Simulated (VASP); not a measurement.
**BaTe (rock salt): computed properties**

These are LDA (Ceperley-Alder, Perdew-Zunger), VASP's LDA PAW potentials (set 64) (plane waves; VASP 6.6.1) values and carry that method's errors.

For BaTe, the space group is Fm-3m (225) and the cell is a = 6.895 Å, b = 6.895 Å, c = 6.895 Å, α = 90.00°, β = 90.00°, γ = 90.00°. The volume per atom is 40.98 Å³/atom. The band gap (over mesh and band path) is 1.29 eV and the smallest direct gap (over mesh and band path) comes out as 1.67 eV. The Hill bulk modulus is 35.2 GPa. The Hill shear modulus is 19.2 GPa and the Poisson's ratio comes out as 0.269. The band-edge character without spin-orbit coupling is indirect, Γ to X, the band gap with spin-orbit coupling is 1.00 eV and the density is 5.37 g/cm³. The optical Γ-point spectrum without LO–TO splitting is 100 (×3) cm⁻¹ (in this polar crystal the splitting lifts the longitudinal mode above the transverse ones), the C11 comes out as 87.7 GPa and the C12 comes out as 8.9 GPa. The C44 is 11.3 GPa.

```cif
data_BaTe
_chemical_formula_sum 'Ba1 Te1'
_space_group_name_H-M_alt 'P 1'
_space_group_IT_number 1
_cell_length_a 4.87561
_cell_length_b 4.87561
_cell_length_c 4.87561
_cell_angle_alpha 60.000
_cell_angle_beta 60.000
_cell_angle_gamma 60.000
loop_
_space_group_symop_operation_xyz
  'x, y, z'
loop_
_atom_site_label
_atom_site_type_symbol
_atom_site_fract_x
_atom_site_fract_y
_atom_site_fract_z
_atom_site_occupancy
Ba1 Ba 0.00000 0.00000 0.00000 1
Te1 Te 0.50000 0.50000 0.50000 1
```

Measured: a 7.007 Å (computed value off by -1.6 %), as given by M J Lucero et al., Journal of Physics Condensed Matter (2012), arXiv:1111.4515. The calculation is for a static lattice, while the measured a holds thermal and zero-point effects, which are part of the difference.  Unless said otherwise, spin-orbit coupling is left out, though it shifts the bands of the heavy elements here.

The compound is BaTe in the rock salt structure. It was relaxed first. Symmetry was kept, so distortions that lower it aren't found.
